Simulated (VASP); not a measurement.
# Ag3Au (Pm-3m) in VASP: single point with PBEsol

Aim: the single point of Ag3Au with PBEsol.

All numbers are computed with VASP 6.6.1; they aren't measurements. Logs are shortened: lines on timing, memory, paths and dates and some standing lists are left out, and cuts for length are marked.

## (1) The crystal as given

The structure is cubic, space group Pm-3m (No. 221). Conventional cell: a = 4.111 Å, b = 4.111 Å, c = 4.111 Å, α = 90.00°, β = 90.00°, γ = 90.00°. Ag (site symmetry 4/mmm) is surrounded by 8 Ag at 2.91 Å and 4 Au at 2.91 Å. Au (site symmetry m-3m) has 12 Ag at 2.91 Å as nearest neighbours.

The cell comes from a database or a generator and needn't be the stable form of this composition.

## (2) Single point, PBEsol

File INCAR:

```
SYSTEM = Ag3Au
ALGO = Normal ; EDIFF = 1E-7
ENCUT = 520 ; GGA = PS
ISIF = 2 ; ISMEAR = 0
LASPH = .TRUE. ; LCHARG = .TRUE.
LELF = .TRUE. ; LREAL = .FALSE.
LVHAR = .TRUE. ; LWAVE = .FALSE.
NBANDS = 30 ; NELM = 80
PREC = Accurate ; SIGMA = 0.05
```

File KPOINTS:

```
k-points
0
G
  8 8 8
  0 0 0
```

File POSCAR:

```
Ag3Au
1.0
    4.1110932000      0.0000000000      0.0000000000
    0.0000000000      4.1110932000      0.0000000000
    0.0000000000      0.0000000000      4.1110932000
Ag Au
3 1
Direct
    0.5000000000      0.0000000000      0.5000000000
    0.0000000000      0.5000000000      0.5000000000
    0.5000000000      0.5000000000      0.0000000000
    0.0000000000      0.0000000000      0.0000000000
```

Potentials or basis: VASP PAW PBE potentials, release 64 (Ag, Au).

The run is started by

```
cat potpaw_PBE.64/Ag/POTCAR potpaw_PBE.64/Au/POTCAR > POTCAR
mpirun -np 1 vasp_std > vasp.out
```

OUTCAR:

```text
SYSTEM = Ag3Au
   EDIFF = 1E-7
   ENCUT = 520
   GGA = PS
   ISIF = 2
   ISMEAR = 0
   LASPH = .TRUE.
   LREAL = .FALSE.
   NELM = 80
   PREC = Accurate

 ion  position               nearest neighbor table
   1  0.500  0.000  0.500-   2 2.91   3 2.91   4 2.91   3 2.91   4 2.91   2 2.91   3 2.91   3 2.91
                             2 2.91   4 2.91   4 2.91   2 2.91
   2  0.000  0.500  0.500-   1 2.91   3 2.91   4 2.91   3 2.91   4 2.91   1 2.91   4 2.91   4 2.91
                             1 2.91   3 2.91   3 2.91   1 2.91
   3  0.500  0.500  0.000-   1 2.91   2 2.91   4 2.91   1 2.91   2 2.91   1 2.91   4 2.91   1 2.91
                             2 2.91   4 2.91   2 2.91   4 2.91
   4  0.000  0.000  0.000-   1 2.91   2 2.91   3 2.91   1 2.91   2 2.91   2 2.91   3 2.91   2 2.91
                             1 2.91   3 2.91   1 2.91   3 2.91

  LATTYP: Found a simple cubic cell.
 ALAT       =     4.1110932000

  Lattice vectors:

 A1 = (   4.1110932000,   0.0000000000,   0.0000000000)
 A2 = (   0.0000000000,   4.1110932000,   0.0000000000)
 A3 = (   0.0000000000,   0.0000000000,   4.1110932000)

Analysis of symmetry for initial positions (statically):
=====================================================================
 Subroutine PRICEL returns:
 Original cell was already a primitive cell.

 Routine SETGRP: Setting up the symmetry group for a
 simple cubic supercell.

 Subroutine GETGRP returns: Found 48 space group operations
 (whereof 48 operations were pure point group operations)
 out of a pool of 48 trial point group operations.

The static configuration has the point symmetry O_h .

Analysis of symmetry for dynamics (positions and initial velocities):
=====================================================================
 Subroutine PRICEL returns:
 Original cell was already a primitive cell.

 Routine SETGRP: Setting up the symmetry group for a
 simple cubic supercell.

 Subroutine GETGRP returns: Found 48 space group operations
 (whereof 48 operations were pure point group operations)
 out of a pool of 48 trial point group operations.

The dynamic configuration has the point symmetry O_h .

 Subroutine INISYM returns: Found 48 space group operations
 (whereof 48 operations are pure point group operations),
 and found     1 'primitive' translations

----------------------------------------------------------------------------------------

                                     Primitive cell

  volume of cell :      69.4819

  direct lattice vectors                    reciprocal lattice vectors
[... 89 lines left out ...]
   ENCUT  =  520.0 eV  38.22 Ry    6.18 a.u.   7.64  7.64  7.64*2*pi/ulx,y,z
   NELM   =     80;   NELMIN=  2; NELMDL= -5     # of ELM steps
   EDIFF  = 0.1E-06   stopping-criterion for ELM
   LREAL  =      F    real-space projection
   EDIFFG = 0.1E-05   stopping-criterion for IOM
   NSW    =      0    number of steps for IOM
   IBRION =     -1    ionic relax: 0-MD 1-quasi-New 2-CG
   NFREE  =      0    steps in history (QN), initial steepest desc. (CG)
   ISIF   =      2    stress and relaxation
   ISYM   =      2    0-nonsym 1-usesym 2-fastsym
   POTIM  = 0.5000    time-step for ionic-motion
   TEBEG  =    0.0;   TEEND  =   0.0 temperature during run
   PSTRESS=    0.0 pullay stress
   NELECT =      44.0000    total number of electrons
   NUPDOWN=      -1.0000    fix difference up-down
   EMIN   =  10.00;   EMAX   =-10.00  energy-range for DOS
   EFERMI =   0.00;   METHOD = LEGACY
   ISMEAR =     0;   SIGMA  =   0.05  broadening in eV -4-tet -1-fermi 0-gaus
   EFERMI_NEDOS =   21; number of points for ismear=-14 and -15
   IALGO  =     38    algorithm
   IMIX   =      4    mixing-type and parameters
     AMIX     =   0.40;   BMIX     =  1.00
     AMIX_MAG =   1.60;   BMIX_MAG =  1.00
  volume/ion in A,a.u.               =      17.37       117.22
  Fermi-wavevector in a.u.,A,eV,Ry     =   1.405837  2.656647 26.890263  1.976379
  Thomas-Fermi vector in A             =   2.528258
   LORBIT       =      0    0 simple, 1 ext, 2 COOP (PROOUT), +10 PAW based schemes
   GGA     = PS    functional components
   LHFCALC =     F    Hartree Fock is set to
   AEXX    =    0.0000 exact exchange contribution
   IVDW    =     0    specifies the selected vdW correction
   LEPSILON=     F    determine dielectric tensor
   LRPA    =     F    only Hartree local field effects (RPA)
 non-spin polarized calculation
 Gauss-broadening in eV      SIGMA  =   0.05
  energy-cutoff  :      520.00
  volume of cell :       69.48
 maximum number of plane-waves:      1888
 NGX is ok and might be reduce to    32
   NGX = 15   NGY = 15   NGZ = 15

 number of electron      43.9999990 magnetization

 Free energy of the ion-electron system (eV)
  ---------------------------------------------------
  ext. energy  EPLUGINS =         0.00000000
  ---------------------------------------------------
  free energy    TOTEN  =       -13.99119438 eV

  energy without entropy =      -13.98858311  energy(sigma->0) =      -13.98988874

 E-fermi :   8.1511     XC(G=0): -12.4199

 val. band max:        8.1358884857   @ k =   0.3750   0.3750   0.2500
 cond. band min:       8.2097521690   @ k =   0.5000   0.5000   0.1250
 fundamental gap:      0.0738636832
 Fermi energy:         8.1510799672

 k-point     1 :       0.0000    0.0000    0.0000
  band No.  band energies     occupation
      1      -0.0560      2.00000
      2       1.7914      2.00000
      3       1.7914      2.00000
      4       1.8195      2.00000
      5       1.9684      2.00000
      6       1.9684      2.00000
[... 781 lines left out ...]
     29      18.6685      0.00000
     30      18.7564      0.00000

 [... further k-points ...]
[... 5 lines left out ...]
  --------------------------------------------------------------------------------------
  -------------------------------------------------------------------------------------
  Total       -2.0621093     -2.0621093     -2.0621093      0.0000000      0.0000000     -0.0000000
  in kB      -47.5499763    -47.5499763    -47.5499763      0.0000000      0.0000000     -0.0000000
  external PRESSURE =     -47.5499763 kB  Pullay stress =       0.0000000 kB

 VOLUME and BASIS-vectors are now :
 -----------------------------------------------------------------------------
  energy-cutoff  :      520.00
  volume of cell :       69.48
      direct lattice vectors                 reciprocal lattice vectors
     4.111093200  0.000000000  0.000000000     0.243244303  0.000000000  0.000000000
     0.000000000  4.111093200  0.000000000     0.000000000  0.243244303  0.000000000
     0.000000000  0.000000000  4.111093200     0.000000000  0.000000000  0.243244303

 POSITION                                       TOTAL-FORCE (eV/Angst)
 -----------------------------------------------------------------------------------
      2.05555      0.00000      2.05555         0.000000      0.000000      0.000000
      0.00000      2.05555      2.05555         0.000000      0.000000      0.000000
      2.05555      2.05555      0.00000         0.000000      0.000000      0.000000
      0.00000      0.00000      0.00000         0.000000      0.000000      0.000000
 -----------------------------------------------------------------------------------
    total drift:                                0.000000     -0.000000     -0.000000

  FREE ENERGIE OF THE ION-ELECTRON SYSTEM (eV)
  ---------------------------------------------------
  free  energy   TOTEN  =       -13.9911943768 eV

  energy  without entropy=      -13.9885831061  energy(sigma->0) =      -13.98988874
```

OSZICAR:

```text
N       E                     dE             d eps       ncg     rms          rms(c)
DAV:   1     0.295151947515E+03    0.29515E+03   -0.22770E+04  2100   0.145E+03
DAV:   2    -0.802294754802E+01   -0.30317E+03   -0.28764E+03  2232   0.333E+02
DAV:   3    -0.153262294658E+02   -0.73033E+01   -0.72416E+01  2394   0.564E+01
DAV:   4    -0.153607502477E+02   -0.34521E-01   -0.34517E-01  2220   0.385E+00
DAV:   5    -0.153610625746E+02   -0.31233E-03   -0.31232E-03  2412   0.399E-01    0.120E+01
DAV:   6    -0.140504332334E+02    0.13106E+01   -0.36699E+00  2220   0.153E+01    0.733E+00
DAV:   7    -0.140051683348E+02    0.45265E-01   -0.76559E-02  2268   0.184E+00    0.409E+00
DAV:   8    -0.139912889564E+02    0.13879E-01   -0.43871E-03  2274   0.694E-01    0.262E-01
DAV:   9    -0.139911760917E+02    0.11286E-03   -0.70838E-04  2286   0.368E-01    0.752E-02
DAV:  10    -0.139911913341E+02   -0.15242E-04   -0.62137E-05  2352   0.635E-02    0.487E-02
DAV:  11    -0.139911948330E+02   -0.34990E-05   -0.22539E-05  2310   0.558E-02    0.103E-02
DAV:  12    -0.139911944708E+02    0.36217E-06   -0.20236E-06  2334   0.201E-02    0.298E-03
DAV:  13    -0.139911943334E+02    0.13742E-06   -0.16669E-07  1460   0.251E-03    0.977E-04
DAV:  14    -0.139911943768E+02   -0.43400E-07   -0.30018E-08  1296   0.182E-03
   1 F= -.13991194E+02 E0= -.13989889E+02  d E =-.261127E-02
```

stdout:

```text
POSCAR found type information on POSCAR AgAu
 POSCAR found :  2 types and       4 ions
 scaLAPACK will be used
 -----------------------------------------------------------------------------
|                                                                             |
|                                                                             |
|     You enforced a specific xc type in the INCAR file but a different       |
|     I HOPE YOU KNOW WHAT YOU ARE DOING!                                     |
|                                                                             |
 -----------------------------------------------------------------------------

 LDA part: xc-table for (Slater+PW92), standard interpolation
 POSCAR, INCAR and KPOINTS ok, starting setup
 FFT: planning ... GRIDC
 FFT: planning ... GRID_SOFT
 FFT: planning ... GRID
 WAVECAR not read
 entering main loop
```

It took 22 s on 1 thread of Intel Xeon 6975P-C (Granite Rapids), shared host; peak memory 0.21 GiB.

What came out:

```yaml
Free_energy: -13.9912 eV
Pressure: -4.8 GPa
Band_gap_on_the_k_mesh: none (metal or under the smearing width)
```

Caveat: the PAW data sets were made with another functional, which shifts forces and pressure a little.
